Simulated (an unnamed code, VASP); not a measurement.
## Li2O in two plane-wave programs

Aim: how closely do two programs agree when they are given the same cell, functional and k mesh? The cell is taken from a series of VASP runs on this material, whose earlier steps may have relaxed, scaled or displaced it; both programs get it as it stands.

Method: plane waves, with VASP 6.6.1 beside it; relaxation of cell and atoms at PBE and relaxation of cell and atoms at r2SCAN with rVV10, in the unnamed code.

## 1. The starting structure

The structure is cubic, space group Fm-3m (No. 225). Conventional cell: a = 4.616 Å, b = 4.616 Å, c = 4.616 Å, α = 90.00°, β = 90.00°, γ = 90.00°. Nearest to O lie 8 Li at 2.00 Å. Nearest to Li lie 4 O at 2.00 Å. Farther neighbours and most contacts between anions are not listed.

## 2. VASP: relaxation of cell and atoms, PBE

The relaxed volume is the usual yardstick between codes: its relative difference is about their pressure difference at one cell divided by the bulk modulus.

Lines of VASP's logs that name or quote its potential files are left out.

INCAR reads:

```
SYSTEM = Li2O
PREC = Accurate
ENCUT = 650
EDIFF = 1E-06
NELM = 100
ISMEAR = 0
SIGMA = 0.03
LREAL = .FALSE.
ALGO = Normal
GGA = PE
NBANDS = 12
LORBIT = 11
LWAVE = .FALSE.
LCHARG = .FALSE.
KPAR = 4
IBRION = 2
NSW = 50
ISIF = 3
EDIFFG = -0.006
```

POSCAR reads:

```
Li2O
1.0
    0.0000000000      2.3079380774      2.3079380774
    2.3079380774      0.0000000000      2.3079380774
    2.3079380774      2.3079380774      0.0000000000
O Li
1 2
Direct
    0.0000000000      0.0000000000      0.0000000000
    0.7500000000      0.7500000000      0.7500000000
    0.2500000000      0.2500000000      0.2500000000
```

KPOINTS reads:

```
Automatic mesh
0
Gamma
8 8 8
0 0 0
```

The projector-augmented-wave data sets are O and Li_sv (PBE family, release 64).

Started as:

```console
mpirun -np 4 vasp_std
```

Numbers of over 12 decimals in the logs are rounded to 6 here.

What it wrote:

```text
[banner, memory and clock lines left out]
running    4 mpi-ranks, on    1 nodes
 distrk:  each k-point on    1 cores,    4 groups
 distr:  one band on    1 cores,    1 groups

 POSCAR found type information on POSCAR O Li
 POSCAR found :  2 types and       3 ions
 LDA part: xc-table for (Slater+PW92), standard interpolation
 POSCAR, INCAR and KPOINTS ok, starting setup
 FFT: planning ... GRIDC
 FFT: planning ... GRID_SOFT
 FFT: planning ... GRID
 WAVECAR not read
 entering main loop
       N       E                     dE             d eps       ncg     rms          rms(c)
DAV:   1     0.475957224955E+02    0.47596E+02   -0.67493E+03   696   0.125E+03
DAV:   2    -0.105638212391E+02   -0.58160E+02   -0.55665E+02   820   0.252E+02
DAV:   3    -0.160945221228E+02   -0.55307E+01   -0.54874E+01  1316   0.554E+01
DAV:   4    -0.161286156425E+02   -0.34094E-01   -0.34090E-01   824   0.620E+00
DAV:   5    -0.161288585433E+02   -0.24290E-03   -0.24290E-03   944   0.428E-01    0.748E+00
DAV:   6    -0.143883971974E+02    0.17405E+01   -0.87992E+00   724   0.166E+01    0.286E+00
DAV:   7    -0.143545319805E+02    0.33865E-01   -0.20029E-01   804   0.330E+00    0.149E+00
DAV:   8    -0.143538298987E+02    0.70208E-03   -0.65186E-02   840   0.271E+00    0.410E-01
DAV:   9    -0.143521154390E+02    0.17145E-02   -0.60806E-03   820   0.685E-01    0.119E-01
DAV:  10    -0.143525734228E+02   -0.45798E-03   -0.93092E-04   760   0.225E-01    0.462E-02
DAV:  11    -0.143525593081E+02    0.14115E-04   -0.35739E-05   936   0.671E-02    0.119E-02
DAV:  12    -0.143525620381E+02   -0.27300E-05   -0.64057E-06   820   0.240E-02    0.556E-03
DAV:  13    -0.143525617152E+02    0.32290E-06   -0.18272E-06   768   0.124E-02
   1 F= -.14352562E+02 E0= -.14352562E+02  d E =-.143526E+02
 curvature:   0.00 expect dE= 0.000E+00 dE for cont linesearch  0.000E+00
 trial: gam= 0.00000 g(F)=  0.153E-47 g(S)=  0.613E-06 ort = 0.000E+00 (trialstep = 0.100E+01)
 search vector abs. value=  0.613E-06
 reached required accuracy - stopping structural energy minimisation
```

OUTCAR, selected parts (step 2):

```text
ion  position               nearest neighbor table
   1  0.000  0.000  0.000-   2 2.00   3 2.00   2 2.00   2 2.00   2 2.00   3 2.00   3 2.00   3 2.00

  LATTYP: Found a face centered cubic cell.
 ALAT       =     4.6158761548

 Subroutine GETGRP returns: Found 48 space group operations
 (whereof 48 operations were pure point group operations)

The static configuration has the point symmetry O_h .

 Found     29 irreducible k-points:

   k-points           NKPTS =     29   k-points in BZ     NKDIM =     29   number of bands    NBANDS=     12

   dimension x,y,z NGX =    28 NGY =   28 NGZ =   28
   dimension x,y,z NGXF=    56 NGYF=   56 NGZF=   56

   ENCUT  =  650.0 eV  47.77 Ry    6.91 a.u.   6.79  6.79  6.79*2*pi/ulx,y,z

   NELECT =      12.0000    total number of electrons

 k-points in reciprocal lattice and weights: Automatic mesh
   0.00000000  0.00000000  0.00000000       0.002
   0.12500000  0.00000000  0.00000000       0.016
   0.25000000  0.00000000  0.00000000       0.016
   0.37500000  0.00000000  0.00000000       0.016
   0.50000000  0.00000000  0.00000000       0.008
   0.12500000  0.12500000  0.00000000       0.012
   0.25000000  0.12500000  0.00000000       0.047
   0.37500000  0.12500000  0.00000000       0.047
   0.50000000  0.12500000  0.00000000       0.047
[...]
-0.37500000  0.50000000  0.12500000       0.023
  -0.25000000  0.50000000  0.25000000       0.012

 average (electrostatic) potential at core
       1 -71.0086       2 -60.5420       3 -60.5420

 E-fermi :   1.5809

 k-point     1 :       0.0000    0.0000    0.0000
  band No.  band energies     occupation
    ...
      2     -41.3021      2.00000
      3     -14.1031      2.00000
      4       1.3492      2.00000
      5       1.3492      2.00000
      6       1.3492      2.00000
      7       6.6413      0.00000
      8      13.2980      0.00000
      9      13.2980      0.00000
     10      13.2980      0.00000
     11      20.3722      0.00000
    ...

 k-point     2 :       0.1250    0.0000    0.0000
  band No.  band energies     occupation
    ...
      2     -41.3127      2.00000
      3     -14.0730      2.00000
      4       0.8379      2.00000
      5       1.2773      2.00000
      6       1.2773      2.00000
      7       7.0579      0.00000
      8      13.3176      0.00000
      9      13.5137      0.00000
     10      13.5137      0.00000
     11      19.0199      0.00000
    ...

 k-point     3 :       0.2500    0.0000    0.0000
  band No.  band energies     occupation
    ...
      2     -41.3443      2.00000
      3     -13.9961      2.00000
      4      -0.2049      2.00000
      5       1.1135      2.00000
      6       1.1135      2.00000
      7       8.0559      0.00000
      8      13.0945      0.00000
      9      13.7723      0.00000
     10      13.7723      0.00000
     11      18.1653      0.00000
    ...

  Total        0.0035643      0.0035643      0.0035643      0.0000000      0.0000000     -0.0000000
  in kB        0.2322661      0.2322661      0.2322661      0.0000000      0.0000000     -0.0000000
  external PRESSURE =       0.2322661 kB  Pullay stress =       0.0000000 kB

  energy-cutoff  :      650.00
  volume of cell :       24.59
      direct lattice vectors                 reciprocal lattice vectors
     0.000000000  2.307938077  2.307938077    -0.216643594  0.216643594  0.216643594
     2.307938077  0.000000000  2.307938077     0.216643594 -0.216643594  0.216643594
     2.307938077  2.307938077  0.000000000     0.216643594  0.216643594 -0.216643594

 POSITION                                       TOTAL-FORCE (eV/Angst)
 -----------------------------------------------------------------------------------
      0.00000      0.00000      0.00000         0.000000     -0.000000     -0.000000
      3.46191      3.46191      3.46191         0.000000      0.000000      0.000000
      1.15397      1.15397      1.15397        -0.000000     -0.000000     -0.000000
 -----------------------------------------------------------------------------------
    total drift:                                0.000000      0.000000      0.000000

  FREE ENERGIE OF THE ION-ELECTRON SYSTEM (eV)
  ---------------------------------------------------
  free  energy   TOTEN  =       -14.3525617152 eV

  energy  without entropy=      -14.3525617152  energy(sigma->0) =      -14.35256172

 reached required accuracy - stopping structural energy minimisation

 total charge
# of ion       s       p       d       tot
------------------------------------------
    1        1.530   3.503   0.000   5.033
    2        2.036   0.083   0.000   2.119
    3        2.036   0.083   0.000   2.119
--------------------------------------------------
tot          5.602   3.668   0.000   9.271

[... 3 further parts left out ...]
```

## 3. The unnamed code: relaxation of cell and atoms, PBE

The unnamed code runs on its default PAW (the set named soft_2) files.

The same cell, functional, mesh and smearing now go to the unnamed code, which takes its cutoff from its data sets.

input.yaml reads:

```yaml
crystal:
  lattice:
    - [0.0, 2.3079380774, 2.3079380774]
    - [2.3079380774, 0.0, 2.3079380774]
    - [2.3079380774, 2.3079380774, 0.0]
  atoms:
    - { symbol: O, position: [0.0, 0.0, 0.0] }
    - { symbol: Li, position: [0.75, 0.75, 0.75] }
    - { symbol: Li, position: [0.25, 0.25, 0.25] }
hamiltonian:
  xc: pbe
  pseudopotentials: { kind: paw }
kpoints:
  mp_grid: { grid: [8, 8, 8] }
scf:
  occupations: { method: gaussian, width: 0.03 }
relax:
  f_tol: 0.01
  max_steps: 60
  cell: { stress_tol: 0.05 }
output:
  forces: true
  stress: true
```

Started as:

```console
dft run input.yaml --threads 4 --pin off --max-ram 9216MiB --backend cpu --events-out ev --progress --plain --runs-dir out
```

What it wrote:

```text
Engine: dft, aarch64-unknown-linux-gnu
Pseudopotentials: kind: paw
Pseudopotential: O, paw, valence charge 6, recommended cutoff 420 eV (normal), O.paw
Pseudopotential: Li, paw, valence charge 3, recommended cutoff 420 eV (normal), Li.paw
Functional definition: PBE
  parameter kappa = 0.804
  parameter beta = 0.066725
  exchange = pbe_x(kappa = kappa, mu = beta*pi^2/3)
  correlation = pbe_c(beta = beta)
Crystal: 3 atoms, lattice volume = 24.587 Å³
Basis set: ecut = 420 eV, 531 PW (Γ), exchange–correlation on 48×48×48 points (8 copies of the dense FFT grid, shifted against one another)
Bands: 10, of which v1, the nominal top of the filled ones, is band 6 counted from 1 (5 counted from 0)
Symmetry: 48 space group operations
Space group: Fm-3m (ITA 225), of the structure as read, at distance tolerance 2.9e-5 Å
k-points: 29 of 512
Non-local potential: O, projectors of the file, l = 0: 2, l = 1: 2, l = 2: 1
Non-local potential: Li, projectors of the file, l = 0: 3, l = 1: 2, l = 2: 1
PAW form: soft (Blöchl's): semilocal exchange-correlation on the pseudo side does not see the compensation charge
PAW one-centre angular grid: O, 110 points (default); XC on 64 Gauss nodes
PAW one-centre angular grid: Li, 110 points (default); XC on 64 Gauss nodes
Initial density: superposition of atomic densities (neutral atoms: chi_scale 0, normalization atom), corrected by the library's trained network
Initial wavefunctions: pseudopotential atomic-orbital guess
Functional: x = pbe(κ = 0.804, μ = 0.219515), c = pbe(β = 0.066725)
SCF iter   1: F=—  HF=-979.862507 eV  |F-HF|=—  |Δ(HF+E_count)|=         —  Δρ=5.00e-4  dr2=1.05e-5  ethr=1.77e-3  ⟨swp⟩=5.6  Hψ=1647  notcnv=0
preconditioner: auto → none  [insulator: Δε(μ)=4.993 eV  Ē_g=15.939 eV  σ=0.030 eV  W_gap=1.00  n_scr=8 (ndim 8)  ℏωp=21.2 eV  f_vac=0.000  D(μ)=0.00/eV (n_scr^D=0)  ε∞_Penn≈2.8]
SCF iter   2: F=—  HF=-979.862483 eV  |F-HF|=—  |Δ(HF+E_count)|=   2.40e-5  Δρ=5.86e-4  dr2=6.57e-5  ethr=8.76e-8  ⟨swp⟩=2.3  Hψ=687  notcnv=0
SCF iter   3: F=—  HF=-979.862488 eV  |F-HF|=—  |Δ(HF+E_count)|=   5.35e-6  Δρ=2.64e-4  dr2=1.32e-5  ethr=8.76e-8  ⟨swp⟩=2.0  Hψ=406  notcnv=0
SCF iter   4: F=—  HF=-979.862495 eV  |F-HF|=—  |Δ(HF+E_count)|=   7.09e-6  Δρ=4.07e-5  dr2=1.89e-7  ethr=8.76e-8  ⟨swp⟩=2.0  Hψ=406  notcnv=0
iter 5 did not close the SCF: its close was put off for the readings that it lacked (scf_convergence_deferred on its scf_iter line)
SCF iter   5: F=-979.862495 eV  HF=-979.862495 eV  |F-HF|=1.57e-8  |Δ(HF+E_count)|=   2.28e-8  Δρ=1.07e-5  dr2=2.08e-8  ethr=1.57e-9  ⟨swp⟩=1.9  Hψ=343  notcnv=0
SCF iter   6: F=-979.862495 eV  HF=-979.862495 eV  |F-HF|=1.62e-9  |Δ(HF+E_count)|=   3.73e-9  Δρ=3.23e-6  dr2=2.07e-9  ethr=1.74e-10  ⟨swp⟩=2.0  Hψ=819  notcnv=0
SCF 1 converged in 6 iterations: F = -979.862495 eV  dr2 = 2.07e-9
  greatest PAW one-centre occupation: 1.000 electrons in one spin orbital (limit 2), on the Li atom at site 2 (counted from 0), in its partial waves of l = 0
relax step   1: F+E_penalty+E_count = -979.86249543 eV  Δ(F+E_penalty+E_count) = +0.000e0 eV  max|allowed force component| = 2.159e-17 eV/Å  Δτ_max = 0.0000 Å  P = +0.535 GPa  Ω = 24.587 Å³  (6 SCF iters, dr2 threshold 1.00e-7 eV, accepted)
[...]
relax step   2: F+E_penalty+E_count = -979.86248276 eV  Δ(F+E_penalty+E_count) = +1.267e-5 eV  max|allowed force component| = 9.560e-17 eV/Å  Δτ_max = 0.0000 Å  P = +0.354 GPa  Ω = 24.639 Å³  energy of the carried Pulay correction = -1.563e-4 eV  (6 SCF iters, dr2 threshold 3.00e-7 eV, accepted)
[...]
relax step   3: F+E_penalty+E_count = -979.86228883 eV  Δ(F+E_penalty+E_count) = +1.939e-4 eV  max|allowed force component| = 1.357e-16 eV/Å  Δτ_max = 0.0000 Å  P = +0.002 GPa  Ω = 24.740 Å³  energy of the carried Pulay correction = -4.632e-4 eV  (6 SCF iters, dr2 threshold 3.00e-7 eV, accepted)
[...]
relax step   4: F+E_penalty+E_count = -979.86277457 eV  Δ(F+E_penalty+E_count) = -4.857e-4 eV  max|allowed force component| = 1.419e-16 eV/Å  Δτ_max = 0.0000 Å  P = +0.034 GPa  Ω = 24.740 Å³  stress off target by 3.39e-2 GPa  SCF on the basis re-selected at this cell (its energy is not comparable with the rows above)  (6 SCF iters)
basis re-selected at this cell: Δ(F+E_penalty+E_count) = -4.857e-4 eV, ΔP = +0.032 GPa vs the last step (what re-selecting the basis moved, of the pressure what is left beyond the Pulay correction that the steps carried, after the strain that the cell walked since its last selection, with what the two solves' SCF thresholds leave and, on support functions, any second-order correction that the steps lacked; it is no m [...]
SCF converged after 6 iterations
Free energy (F): -979.862775 eV
Harris-Foulkes:  -979.862775 eV  (|F-HF|=2.27e-13)
Internal energy: -979.862775 eV  (E = F + TS)
E sigma→0 (E₀):  -979.862775 eV
Fermi energy:    5.396186 eV
--- Per-component energies (eV) ---
  E_band       = -174.033451
  E_kinetic    = 222.568499
  E_local      = -568.996715  (includes V_loc(G=0)·N_el)
  E_nonlocal   = -18.098398
  E_hartree    = 188.193984
  E_xc         = -97.537858
  E_vxc        = -124.823220  (∫ρ·V_xc dr)
  E_paw        = -200.210598  (= ΣΔE_a)
  E_vpaw       = -61.074202  (= ΣTr[D̂ρ^β])
  E_aug_tail   = 0.002614  (compensation charges beyond the density's cutoff)
  E_ewald      = -505.784302
  E_smearing   = -0.000000  (= −TS)
  E_closure    = -0.000000  (closes the sum)
  Σ components = -979.862775   (vs F -979.862775, Δ=0.00e0)
--- Forces (eV/Å), atoms counted from 1 ---
  atom   1  O     -0.00000000    -0.00000000     0.00000000
  atom   2  Li    -0.00000000    -0.00000000    -0.00000000
  atom   3  Li     0.00000000     0.00000000     0.00000000
  max |Σ_I F_I| component: 5.55e-17 eV/Å
--- Stress (GPa, compression-positive) ---
        0.033930      -0.000000      -0.000000
       -0.000000       0.033930      -0.000000
       -0.000000      -0.000000       0.033930
  P = ⅓ Tr σ = 0.0339 GPa (0.339 kbar)
--- Relaxed structure (3 steps of the walk, 3 accepted, 1 SCFs on fresh bases) ---
  F+E_penalty+E_count = -979.86277457 eV   max|allowed force component| = 1.419e-16 eV/Å   (the final SCF, on the basis selected at the relaxed cell)
  cell:  # Å, volume = 24.7404 Å³
    - [0, 2.312735, 2.312735]
    - [2.312735, 0, 2.312735]
    - [2.312735, 2.312735, 0]
  atoms:
    - { symbol: O, position: [0, 0, 0] }
    - { symbol: Li, position: [0.75, 0.75, 0.75] }
    - { symbol: Li, position: [0.250000, 0.250000, 0.250000] }
```

Wall time 1 s (4 threads of Arm Neoverse V1, shared host); peak memory 0.28 GiB; 2.9 s of CPU time.

## 4. Side by side

Known differences besides the potentials themselves: both relaxations stop at a tolerance, which leaves soft axes loose, and VASP keeps its plane-wave basis; the cutoff is 420 eV in the unnamed code and 650 eV in VASP; VASP leaves aspherical gradient terms in its spheres out (LASPH is not set), the unnamed code keeps them; the unnamed code adds a Pulay correction to the stress that steers its cell, VASP none. Total energies have different zeros and are not compared.

The two programs side by side:

```
                                         quantity  unnamed  VASP  difference
                                      volume (Å³)   24.74  24.59     +0.62 %
edge a after relaxation, in the typed setting (Å)   3.271  3.264     +0.21 %
```

The walks stopped with 0.03 GPa left in the unnamed code and 0.02 GPa in VASP; each walk ends within a tolerance, so the volume difference is uncertain by about these residues over the bulk modulus, most in soft cells.

[end of part 1 of 2]

[Lines on the potential files, build, host, timing and source positions are cut from VASP's logs without a mark.]

[Logs are printed without paths, hosts, clocks, repeated set-up lines and the standing remarks that a program may print on its own settings, such as how far it seeks lower states.]

[Hosts, paths, dates, database ids (printed as entryN), source tags and the programs' standing remarks are cut or masked in the printed files.]
